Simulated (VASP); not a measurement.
# MnPt2 (P-3m1) in VASP: reference runs

How does MnPt2 come out in PBE? The cell is run as given and disturbed.

Everything below comes from runs of VASP 6.6.1. Logs are shortened: lines on timing, memory, paths and dates and some standing lists are left out, and cuts for length are marked.

### 1 The structure

It takes space group P-3m1 (No. 164, trigonal). Conventional cell: a = 2.858 Å, b = 2.858 Å, c = 6.533 Å, α = 90.00°, β = 90.00°, γ = 120.00°. Pt (site symmetry 3m) is surrounded by 3 Mn at 2.64 Å and 9 Pt at 2.86 to 2.91 Å. Around Mn (site symmetry -3m) lie 6 Pt at 2.64 Å and 6 Mn at 2.86 Å.

The cell comes from a database or a generator and needn't be the stable form of this composition.

### 2 Single point, PBE, collinear spin, ferromagnetic start

Contents of INCAR:

```
  PREC = Accurate
  ENCUT = 520
  EDIFF = 1E-7
  ISMEAR = -1
  SIGMA = 0.05
  LREAL = False
  LASPH = True
  NELM = 100
  ALGO = Normal
  ISIF = 2
  LWAVE = False
  LCHARG = False
  ISPIN = 2
  MAGMOM = 0 0 4
  LORBIT = 11
  LMAXMIX = 4
  GGA = PE
  NBANDS = 28
```

Contents of KPOINTS:

```
regular mesh
0
Gamma
  11 11 4
```

Contents of POSCAR:

```
MnPt2
1.0
    2.8584044518      0.0000000000      0.0000000000
   -1.4292022259      2.4754508696      0.0000000000
    0.0000000000      0.0000000000      6.5325040000
Pt Mn
2 1
Direct
    0.6666666667      0.3333333333      0.3162060000
    0.3333333333      0.6666666667      0.6837940000
    0.0000000000      0.0000000000      0.0000000000
```

Potentials or basis: VASP PAW PBE potentials, release 64 (Pt, Mn_pv).

Started as:

```
$ cat potpaw_PBE.64/Pt/POTCAR potpaw_PBE.64/Mn_pv/POTCAR > POTCAR
$ mpirun -np 1 vasp_std > vasp.out
```

OUTCAR:

```text
PREC = Accurate
   ENCUT = 520
   EDIFF = 1E-7
   ISMEAR = -1
   LREAL = False
   LASPH = True
   NELM = 100
   ISIF = 2
   ISPIN = 2
   LORBIT = 11
   GGA = PE

 ion  position               nearest neighbor table
   1  0.667  0.333  0.316-   3 2.64   3 2.64   3 2.64   2 2.91   2 2.91   2 2.91
   2  0.333  0.667  0.684-   3 2.64   3 2.64   3 2.64   1 2.91   1 2.91   1 2.91
   3  0.000  0.000  0.000-   1 2.64   2 2.64   1 2.64   2 2.64   1 2.64   2 2.64

  LATTYP: Found a hexagonal cell.
 ALAT       =     2.8584044518
 C/A-ratio  =     2.2853672775

  Lattice vectors:

 A1 = (   2.8584044518,   0.0000000000,   0.0000000000)
 A2 = (  -1.4292022259,   2.4754508696,   0.0000000000)
 A3 = (   0.0000000000,   0.0000000000,   6.5325040000)

Analysis of symmetry for initial positions (statically):
=====================================================================
 Subroutine PRICEL returns:
 Original cell was already a primitive cell.

 Routine SETGRP: Setting up the symmetry group for a
 hexagonal supercell.

 Subroutine GETGRP returns: Found 12 space group operations
 (whereof 12 operations were pure point group operations)
 out of a pool of 24 trial point group operations.

The static configuration has the point symmetry D_3d.

Analysis of symmetry for dynamics (positions and initial velocities):
=====================================================================
 Subroutine PRICEL returns:
 Original cell was already a primitive cell.

 Routine SETGRP: Setting up the symmetry group for a
 hexagonal supercell.

 Subroutine GETGRP returns: Found 12 space group operations
 (whereof 12 operations were pure point group operations)
 out of a pool of 24 trial point group operations.

The dynamic configuration has the point symmetry D_3d.

Analysis of structural, dynamic, and magnetic symmetry:
=====================================================================
 Subroutine PRICEL returns:
 Original cell was already a primitive cell.

 Routine SETGRP: Setting up the symmetry group for a
 hexagonal supercell.

 Subroutine GETGRP returns: Found 12 space group operations
 (whereof 12 operations were pure point group operations)
 out of a pool of 24 trial point group operations.

The overall configuration has the point symmetry D_3d.

 Subroutine INISYM returns: Found 12 space group operations
 (whereof 12 operations are pure point group operations),
 and found     1 'primitive' translations

----------------------------------------------------------------------------------------

                                     Primitive cell

  volume of cell :      46.2230

  direct lattice vectors                    reciprocal lattice vectors
     2.858404452  0.000000000  0.000000000     0.349845523  0.201983407  0.000000000
    -1.429202226  2.475450870  0.000000000     0.000000000  0.403966814  0.000000000
     0.000000000  0.000000000  6.532504000     0.000000000  0.000000000  0.153080656

  length of vectors
     2.858404452  2.858404452  6.532504000     0.403966814  0.403966814  0.153080656

  position of ions in fractional coordinates (direct lattice)
     0.666666667  0.333333333  0.316206000
     0.333333333  0.666666667  0.683794000
     0.000000000  0.000000000  0.000000000

  ion indices of the primitive-cell ions
   primitive index   ion index
                 1           1
                 2           2
                 3           3

----------------------------------------------------------------------------------------

 KPOINTS: regular mesh

Automatic generation of k-mesh.
 Grid dimensions read from file:
 generate k-points for:   11   11    4

 Generating k-lattice:

  Cartesian coordinates                     Fractional coordinates (reciprocal lattice)
     0.031804138  0.018362128  0.000000000     0.090909091  0.000000000  0.000000000
     0.000000000  0.036724256  0.000000000     0.000000000  0.090909091  0.000000000
     0.000000000  0.000000000  0.038270164     0.000000000  0.000000000  0.250000000

  Length of vectors
     0.036724256  0.036724256  0.038270164

  Shift w.r.t. Gamma in fractional coordinates (k-lattice)
     0.000000000  0.000000000  0.000000000

 Subroutine IBZKPT returns following result:
 ===========================================

 Found     58 irreducible k-points:

 Following reciprocal coordinates:
            Coordinates               Weight
  0.000000  0.000000  0.000000      1.000000
  0.090909  0.000000  0.000000      6.000000
  0.181818  0.000000  0.000000      6.000000
  0.272727  0.000000  0.000000      6.000000
  0.363636  0.000000  0.000000      6.000000
  0.454545  0.000000  0.000000      6.000000
[... 16 lines left out ...]
  0.000000  0.272727  0.250000      6.000000
  0.363636  0.000000  0.250000      6.000000
 [... further k-points ...]
   k-points           NKPTS =     58   k-points in BZ     NKDIM =     58   number of bands    NBANDS=     28
   number of dos      NEDOS =    301   number of ions     NIONS =      3
   total plane-waves  NPLWV =  28800
   dimension x,y,z NGX =    24 NGY =   24 NGZ =   50
   dimension x,y,z NGXF=    48 NGYF=   48 NGZF=  100
   ions per type =               2   1
   NGX,Y,Z   is equivalent  to a cutoff of  13.96, 13.96, 12.72 a.u.
   NGXF,Y,Z  is equivalent  to a cutoff of  27.92, 27.92, 25.45 a.u.
 SYSTEM =  unknown system
   PREC   = accura    normal or accurate (medium, high low for compatibility)
   ISTART =      0    job   : 0-new  1-cont  2-samecut
   ICHARG =      2    charge: 1-file 2-atom 10-const
   ISPIN  =      2    spin polarized calculation?
   LNONCOLLINEAR =      F non collinear calculations
   LSORBIT =      F    spin-orbit coupling
   LASPH  =      T    aspherical Exc in radial PAW
   ENCUT  =  520.0 eV  38.22 Ry    6.18 a.u.   5.31  5.31 12.15*2*pi/ulx,y,z
   NELM   =    100;   NELMIN=  2; NELMDL= -5     # of ELM steps
   EDIFF  = 0.1E-06   stopping-criterion for ELM
   LREAL  =      F    real-space projection
   EDIFFG = 0.1E-05   stopping-criterion for IOM
   NSW    =      0    number of steps for IOM
   IBRION =     -1    ionic relax: 0-MD 1-quasi-New 2-CG
   NFREE  =      0    steps in history (QN), initial steepest desc. (CG)
   ISIF   =      2    stress and relaxation
   ISYM   =      2    0-nonsym 1-usesym 2-fastsym
   POTIM  = 0.5000    time-step for ionic-motion
   TEBEG  =    0.0;   TEEND  =   0.0 temperature during run
   PSTRESS=    0.0 pullay stress
   NELECT =      33.0000    total number of electrons
   NUPDOWN=      -1.0000    fix difference up-down
   EMIN   =  10.00;   EMAX   =-10.00  energy-range for DOS
   EFERMI =   0.00;   METHOD = LEGACY
   ISMEAR =    -1;   SIGMA  =   0.05  broadening in eV -4-tet -1-fermi 0-gaus
   EFERMI_NEDOS =   21; number of points for ismear=-14 and -15
   IALGO  =     38    algorithm
   IMIX   =      4    mixing-type and parameters
     AMIX     =   0.40;   BMIX     =  1.00
     AMIX_MAG =   1.60;   BMIX_MAG =  1.00
  volume/ion in A,a.u.               =      15.41       103.98
  Fermi-wavevector in a.u.,A,eV,Ry     =   1.463166  2.764983 29.128095  2.140855
  Thomas-Fermi vector in A             =   2.579293
   LORBIT       =     11    0 simple, 1 ext, 2 COOP (PROOUT), +10 PAW based schemes
   GGA     = PE    functional components
   LHFCALC =     F    Hartree Fock is set to
   AEXX    =    0.0000 exact exchange contribution
   IVDW    =     0    specifies the selected vdW correction
   LEPSILON=     F    determine dielectric tensor
   LRPA    =     F    only Hartree local field effects (RPA)
 spin polarized calculation
  energy-cutoff  :      520.00
  volume of cell :       46.22
 maximum number of plane-waves:      1260
 NGX is ok and might be reduce to    24
   NGX = 11   NGY = 11   NGZ = 25

 number of electron      32.9999989 magnetization       4.5617465

 Free energy of the ion-electron system (eV)
  ---------------------------------------------------
  ext. energy  EPLUGINS =         0.00000000
  ---------------------------------------------------
  free energy    TOTEN  =       -21.79830502 eV

  energy without entropy =      -21.77938732  energy(sigma->0) =      -21.78884617

 E-fermi :   9.5445     XC(G=0): -12.8424

 val. band max:        9.5321463941   @ k =   0.1818   0.0909   0.0000
 cond. band min:       9.5706072244   @ k =   0.0000   0.4545   0.2500
 fundamental gap:      0.0384608303
 Fermi energy:         9.5444585880

 spin component 1

 k-point     1 :       0.0000    0.0000    0.0000
  band No.  band energies     occupation
      1     -40.2427      1.00000
      2     -40.2335      1.00000
      3     -40.2335      1.00000
      4       0.2458      1.00000
      5       2.5671      1.00000
      6       3.7025      1.00000
[... 20 lines left out ...]
     27      28.4697      0.00000
     28      28.4697      0.00000
[... 683 lines left out ...]
 k-point    24 :       0.3636    0.0000    0.2500
  band No.  band energies     occupation
      1     -40.3410      1.00000
      2     -40.2602      1.00000
      3     -40.2293      1.00000
      4       2.9794      1.00000
      5       3.5523      1.00000
      6       4.0674      1.00000
[... 20 lines left out ...]
     27      23.5268      0.00000
     28      24.9996      0.00000

 [... further k-points ...]

 spin component 2

 k-point     1 :       0.0000    0.0000    0.0000
  band No.  band energies     occupation
      1     -36.2673      1.00000
      2     -36.1729      1.00000
      3     -36.1729      1.00000
      4       0.4903      1.00000
      5       2.7063      1.00000
      6       4.4923      1.00000
[... 20 lines left out ...]
     27      29.1863      0.00000
     28      29.2005      0.00000
[... 683 lines left out ...]
 k-point    24 :       0.3636    0.0000    0.2500
  band No.  band energies     occupation
      1     -36.2981      1.00000
      2     -36.2506      1.00000
      3     -36.2035      1.00000
      4       3.2903      1.00000
      5       3.8639      1.00000
      6       4.3960      1.00000
[... 20 lines left out ...]
     27      24.0771      0.00000
     28      25.4367      0.00000

 [... further k-points ...]

------------------------ aborting loop because EDIFF is reached ----------------------------------------

  FORCE on cell =-STRESS in cart. coord.  units (eV):
  Direction    XX          YY          ZZ          XY          YZ          ZX
  --------------------------------------------------------------------------------------
  -------------------------------------------------------------------------------------
  Total       -0.4547518     -0.4547518      0.3582182      0.0000000     -0.0000000      0.0000000
  in kB      -15.7625817    -15.7625817     12.4165375      0.0000000     -0.0000000      0.0000000
  external PRESSURE =      -6.3695420 kB  Pullay stress =       0.0000000 kB

 VOLUME and BASIS-vectors are now :
 -----------------------------------------------------------------------------
  energy-cutoff  :      520.00
  volume of cell :       46.22
      direct lattice vectors                 reciprocal lattice vectors
     2.858404452  0.000000000  0.000000000     0.349845523  0.201983407  0.000000000
    -1.429202226  2.475450870  0.000000000     0.000000000  0.403966814  0.000000000
     0.000000000  0.000000000  6.532504000     0.000000000  0.000000000  0.153080656

 POSITION                                       TOTAL-FORCE (eV/Angst)
 -----------------------------------------------------------------------------------
      1.42920      0.82515      2.06562        -0.000000      0.000000      0.033988
     -0.00000      1.65030      4.46689         0.000000     -0.000000     -0.033988
      0.00000      0.00000      0.00000        -0.000000      0.000000      0.000000
 -----------------------------------------------------------------------------------
    total drift:                                0.000000     -0.000000     -0.000000

  FREE ENERGIE OF THE ION-ELECTRON SYSTEM (eV)
  ---------------------------------------------------
  free  energy   TOTEN  =       -21.7983050156 eV

  energy  without entropy=      -21.7793873230  energy(sigma->0) =      -21.78884617

 total charge

# of ion       s       p       d       tot
------------------------------------------
    1        0.649   0.531   8.049   9.229
    2        0.649   0.531   8.049   9.229
    3        0.319   6.265   4.964  11.549
--------------------------------------------------
tot          1.618   7.328  21.062  30.007

 magnetization (x)

# of ion       s       p       d       tot
------------------------------------------
    1       -0.018  -0.003   0.327   0.306
    2       -0.018  -0.003   0.327   0.306
    3        0.018   0.025   3.726   3.769
--------------------------------------------------
tot         -0.018   0.019   4.380   4.380
```

Run time: 3.4 min. Hardware: 1 thread of AMD EPYC 7R13 (Zen 3), shared host; peak memory 0.24 GiB.

Results:

```
Free energy                                           : -21.7983 eV
Pressure                                              : -0.6 GPa
Largest force                                         : 0.034 eV/Å
Band gap on the k mesh                                : none (metal or under the smearing width)
Net moment                                            : 4.56 μB per cell
Site moments                                          : Pt +0.31; Mn +3.77 μB
Valence electrons inside the program's atomic spheres : Pt 9.23; Mn 11.55
```

Forces in eV/Å, atoms in the order of the input:
```
Pt   0.000  0.000  0.034
Pt   0.000  0.000 -0.034
Mn   0.000  0.000  0.000
```

Stress tensor (GPa, compression positive):
```
-1.58  0.00  0.00
 0.00 -1.58  0.00
 0.00  0.00  1.24
```

The run has no spin-orbit coupling, so splittings on Pt are missing.

(Part 1 of 2 ends here.)
